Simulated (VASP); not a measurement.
# Mg2Si (Fm-3m) in VASP: single point with PBEsol

Aim: the single point of Mg2Si with PBEsol.

Program: VASP 6.6.1. These are calculated values, not measurements. Logs are shortened: lines on timing, memory, paths and dates and some standing lists are left out, and cuts for length are marked.

## 1. The crystal as given

Symmetry: Fm-3m, No. 225, cubic system. The conventional cell has a = 6.350 Å, b = 6.350 Å, c = 6.350 Å, α = 90.00°, β = 90.00°, γ = 90.00°. Around Mg (site symmetry -43m) lie 4 Si at 2.75 Å. Around Si (site symmetry m-3m) lie 8 Mg at 2.75 Å.

## 2. Single point, PBEsol

INCAR

```
PREC = Accurate
ENCUT = 520
EDIFF = 1E-7
ISMEAR = 0
SIGMA = 0.02
LREAL = F
LASPH = T
NELM = 80
ALGO = Normal
ISIF = 2
LWAVE = F
LCHARG = F
GGA = PS
NBANDS = 11
```

KPOINTS

```
regular mesh
0
Gamma
  3 3 3
```

POSCAR

```
Mg2Si
1.0
    0.0000000000      3.1750000000      3.1750000000
    3.1750000000      0.0000000000      3.1750000000
    3.1750000000      3.1750000000      0.0000000000
Mg Si
2 1
Direct
    0.2500000000      0.2500000000      0.2500000000
    0.7500000000      0.7500000000      0.7500000000
    0.0000000000      0.0000000000      0.0000000000
```

Potentials or basis: VASP PAW PBE potentials, release 64 (Mg, Si).

On the command line:

```
> cat potpaw_PBE.64/Mg/POTCAR potpaw_PBE.64/Si/POTCAR > POTCAR
> mpirun -np 1 vasp_std > vasp.out
```

OUTCAR:

```text
PREC = Accurate
   ENCUT = 520
   EDIFF = 1E-7
   ISMEAR = 0
   LREAL = F
   LASPH = T
   NELM = 80
   ISIF = 2
   GGA = PS

 ion  position               nearest neighbor table
   1  0.250  0.250  0.250-   3 2.75   3 2.75   3 2.75   3 2.75   2 3.17   2 3.17   2 3.17   2 3.17
                             2 3.17   2 3.17
   2  0.750  0.750  0.750-   3 2.75   3 2.75   3 2.75   3 2.75   1 3.17   1 3.17   1 3.17   1 3.17
                             1 3.17   1 3.17
   3  0.000  0.000  0.000-   2 2.75   2 2.75   2 2.75   1 2.75   1 2.75   1 2.75   2 2.75   1 2.75

  LATTYP: Found a face centered cubic cell.
 ALAT       =     6.3500000000

  Lattice vectors:

 A1 = (   0.0000000000,   3.1750000000,   3.1750000000)
 A2 = (   3.1750000000,   0.0000000000,   3.1750000000)
 A3 = (   3.1750000000,   3.1750000000,   0.0000000000)

Analysis of symmetry for initial positions (statically):
=====================================================================
 Subroutine PRICEL returns:
 Original cell was already a primitive cell.

 Routine SETGRP: Setting up the symmetry group for a
 face centered cubic supercell.

 Subroutine GETGRP returns: Found 48 space group operations
 (whereof 48 operations were pure point group operations)
 out of a pool of 48 trial point group operations.

The static configuration has the point symmetry O_h .

Analysis of symmetry for dynamics (positions and initial velocities):
=====================================================================
 Subroutine PRICEL returns:
 Original cell was already a primitive cell.

 Routine SETGRP: Setting up the symmetry group for a
 face centered cubic supercell.

 Subroutine GETGRP returns: Found 48 space group operations
 (whereof 48 operations were pure point group operations)
 out of a pool of 48 trial point group operations.

The dynamic configuration has the point symmetry O_h .

 Subroutine INISYM returns: Found 48 space group operations
 (whereof 48 operations are pure point group operations),
 and found     1 'primitive' translations

----------------------------------------------------------------------------------------

                                     Primitive cell

  volume of cell :      64.0120

  direct lattice vectors                    reciprocal lattice vectors
     0.000000000  3.175000000  3.175000000    -0.157480315  0.157480315  0.157480315
     3.175000000  0.000000000  3.175000000     0.157480315 -0.157480315  0.157480315
     3.175000000  3.175000000  0.000000000     0.157480315  0.157480315 -0.157480315

  length of vectors
     4.490128061  4.490128061  4.490128061     0.272763907  0.272763907  0.272763907

  position of ions in fractional coordinates (direct lattice)
     0.250000000  0.250000000  0.250000000
     0.750000000  0.750000000  0.750000000
     0.000000000  0.000000000  0.000000000

  ion indices of the primitive-cell ions
   primitive index   ion index
                 1           1
                 2           2
                 3           3

----------------------------------------------------------------------------------------

 KPOINTS: regular mesh

Automatic generation of k-mesh.
 Grid dimensions read from file:
 generate k-points for:    3    3    3

 Generating k-lattice:

  Cartesian coordinates                     Fractional coordinates (reciprocal lattice)
    -0.052493438  0.052493438  0.052493438     0.333333333  0.000000000  0.000000000
     0.052493438 -0.052493438  0.052493438     0.000000000  0.333333333  0.000000000
     0.052493438  0.052493438 -0.052493438     0.000000000  0.000000000  0.333333333

  Length of vectors
     0.090921302  0.090921302  0.090921302

  Shift w.r.t. Gamma in fractional coordinates (k-lattice)
     0.000000000  0.000000000  0.000000000

 Subroutine IBZKPT returns following result:
 ===========================================

 Found      4 irreducible k-points:

 Following reciprocal coordinates:
            Coordinates               Weight
  0.000000  0.000000  0.000000      1.000000
  0.333333  0.000000  0.000000      8.000000
  0.333333  0.333333  0.000000      6.000000
 -0.333333  0.333333  0.000000     12.000000
   k-points           NKPTS =      4   k-points in BZ     NKDIM =      4   number of bands    NBANDS=     11
   number of dos      NEDOS =    301   number of ions     NIONS =      3
   total plane-waves  NPLWV =  46656
   dimension x,y,z NGX =    36 NGY =   36 NGZ =   36
   dimension x,y,z NGXF=    72 NGYF=   72 NGZF=   72
   ions per type =               2   1
   NGX,Y,Z   is equivalent  to a cutoff of  13.33, 13.33, 13.33 a.u.
   NGXF,Y,Z  is equivalent  to a cutoff of  26.66, 26.66, 26.66 a.u.
 SYSTEM =  unknown system
   PREC   = accura    normal or accurate (medium, high low for compatibility)
   ISTART =      0    job   : 0-new  1-cont  2-samecut
   ICHARG =      2    charge: 1-file 2-atom 10-const
   ISPIN  =      1    spin polarized calculation?
   LNONCOLLINEAR =      F non collinear calculations
   LSORBIT =      F    spin-orbit coupling
   LASPH  =      T    aspherical Exc in radial PAW
   ENCUT  =  520.0 eV  38.22 Ry    6.18 a.u.   8.35  8.35  8.35*2*pi/ulx,y,z
   NELM   =     80;   NELMIN=  2; NELMDL= -5     # of ELM steps
   EDIFF  = 0.1E-06   stopping-criterion for ELM
   LREAL  =      F    real-space projection
   EDIFFG = 0.1E-05   stopping-criterion for IOM
   NSW    =      0    number of steps for IOM
   IBRION =     -1    ionic relax: 0-MD 1-quasi-New 2-CG
   NFREE  =      0    steps in history (QN), initial steepest desc. (CG)
   ISIF   =      2    stress and relaxation
   ISYM   =      2    0-nonsym 1-usesym 2-fastsym
   POTIM  = 0.5000    time-step for ionic-motion
   TEBEG  =    0.0;   TEEND  =   0.0 temperature during run
   PSTRESS=    0.0 pullay stress
   NELECT =       8.0000    total number of electrons
   NUPDOWN=      -1.0000    fix difference up-down
   EMIN   =  10.00;   EMAX   =-10.00  energy-range for DOS
   EFERMI =   0.00;   METHOD = LEGACY
   ISMEAR =     0;   SIGMA  =   0.02  broadening in eV -4-tet -1-fermi 0-gaus
   EFERMI_NEDOS =   21; number of points for ismear=-14 and -15
   IALGO  =     38    algorithm
   IMIX   =      4    mixing-type and parameters
     AMIX     =   0.40;   BMIX     =  1.00
     AMIX_MAG =   1.60;   BMIX_MAG =  1.00
  volume/ion in A,a.u.               =      21.34       143.99
  Fermi-wavevector in a.u.,A,eV,Ry     =   0.818498  1.546737  9.115079  0.669939
  Thomas-Fermi vector in A             =   1.929136
   LORBIT       =      0    0 simple, 1 ext, 2 COOP (PROOUT), +10 PAW based schemes
   GGA     = PS    functional components
   LHFCALC =     F    Hartree Fock is set to
   AEXX    =    0.0000 exact exchange contribution
   IVDW    =     0    specifies the selected vdW correction
   LEPSILON=     F    determine dielectric tensor
   LRPA    =     F    only Hartree local field effects (RPA)
 non-spin polarized calculation
 Gauss-broadening in eV      SIGMA  =   0.02
  energy-cutoff  :      520.00
  volume of cell :       64.01
 maximum number of plane-waves:      1759
 NGX is ok and might be reduce to    36
   NGX = 17   NGY = 17   NGZ = 17

 number of electron       8.0000000 magnetization

 Free energy of the ion-electron system (eV)
  ---------------------------------------------------
  ext. energy  EPLUGINS =         0.00000000
  ---------------------------------------------------
  free energy    TOTEN  =        -9.14606704 eV

  energy without entropy =       -9.14606704  energy(sigma->0) =       -9.14606704

 E-fermi :   3.8205     XC(G=0):  -8.8494

 val. band max:        3.6737181960   @ k =   0.0000   0.0000   0.0000
 cond. band min:       4.3306183762   @ k =   0.3333   0.3333   0.0000
 fundamental gap:      0.6569001802
 Fermi energy:         3.8205097360

 k-point     1 :       0.0000    0.0000    0.0000
  band No.  band energies     occupation
      1      -5.4741      2.00000
      2       3.6737      2.00000
      3       3.6737      2.00000
      4       3.6737      2.00000
      5       5.4654      0.00000
      6       6.1193      0.00000
      7       6.1193      0.00000
      8       6.1193      0.00000
      9       9.2113      0.00000
     10       9.2113      0.00000
     11      10.0259      0.00000

 k-point     2 :       0.3333    0.0000    0.0000
  band No.  band energies     occupation
      1      -4.5489      2.00000
      2      -0.1534      2.00000
      3       3.0778      2.00000
      4       3.0778      2.00000
      5       5.0228      0.00000
      6       6.3574      0.00000
      7       6.3574      0.00000
      8       8.7048      0.00000
      9       9.3315      0.00000
     10       9.3315      0.00000
     11      10.1852      0.00000

 k-point     3 :       0.3333    0.3333    0.0000
  band No.  band energies     occupation
      1      -4.2227      2.00000
      2       0.2958      2.00000
      3       1.9927      2.00000
      4       1.9927      2.00000
      5       4.3306      0.00000
      6       4.4137      0.00000
      7       9.4623      0.00000
      8       9.4623      0.00000
      9      10.4179      0.00000
     10      10.8213      0.00000
     11      13.3655      0.00000

 k-point     4 :      -0.3333    0.3333    0.0000
  band No.  band energies     occupation
      1      -3.5746      2.00000
      2      -0.1744      2.00000
      3      -0.0939      2.00000
      4       2.2427      2.00000
      5       4.5274      0.00000
      6       7.7337      0.00000
      7       8.7256      0.00000
      8       8.9369      0.00000
      9       8.9734      0.00000
     10       9.3861      0.00000
     11      13.5155      0.00000

------------------------ aborting loop because EDIFF is reached ----------------------------------------

  FORCE on cell =-STRESS in cart. coord.  units (eV):
  Direction    XX          YY          ZZ          XY          YZ          ZX
  --------------------------------------------------------------------------------------
  -------------------------------------------------------------------------------------
  Total       -0.2113048     -0.2113048     -0.2113048      0.0000000      0.0000000      0.0000000
  in kB       -5.2888198     -5.2888198     -5.2888198      0.0000000      0.0000000      0.0000000
  external PRESSURE =      -5.2888198 kB  Pullay stress =       0.0000000 kB

 VOLUME and BASIS-vectors are now :
 -----------------------------------------------------------------------------
  energy-cutoff  :      520.00
  volume of cell :       64.01
      direct lattice vectors                 reciprocal lattice vectors
     0.000000000  3.175000000  3.175000000    -0.157480315  0.157480315  0.157480315
     3.175000000  0.000000000  3.175000000     0.157480315 -0.157480315  0.157480315
     3.175000000  3.175000000  0.000000000     0.157480315  0.157480315 -0.157480315

 POSITION                                       TOTAL-FORCE (eV/Angst)
 -----------------------------------------------------------------------------------
      1.58750      1.58750      1.58750        -0.000000     -0.000000     -0.000000
      4.76250      4.76250      4.76250         0.000000      0.000000      0.000000
      0.00000      0.00000      0.00000         0.000000      0.000000     -0.000000
 -----------------------------------------------------------------------------------
    total drift:                               -0.000000     -0.000000     -0.000000

  FREE ENERGIE OF THE ION-ELECTRON SYSTEM (eV)
  ---------------------------------------------------
  free  energy   TOTEN  =        -9.1460670448 eV

  energy  without entropy=       -9.1460670448  energy(sigma->0) =       -9.14606704
```

Wall time 4.1 s (1 thread of Intel Xeon 6975P-C (Granite Rapids), shared host); peak memory 0.19 GiB.

What came out:

```
Free energy            : -9.1461 eV
Pressure               : -0.5 GPa
Band gap on the k mesh : 0.66 eV, indirect (least direct gap 1.79 eV)
```

Caveat: the k mesh is coarse (spacing up to 0.57 Å⁻¹), so the values aren't converged; the PAW data sets were made with another functional, which shifts forces and pressure a little; an odd mesh through Γ misses points on the zone boundary, where band edges often lie.
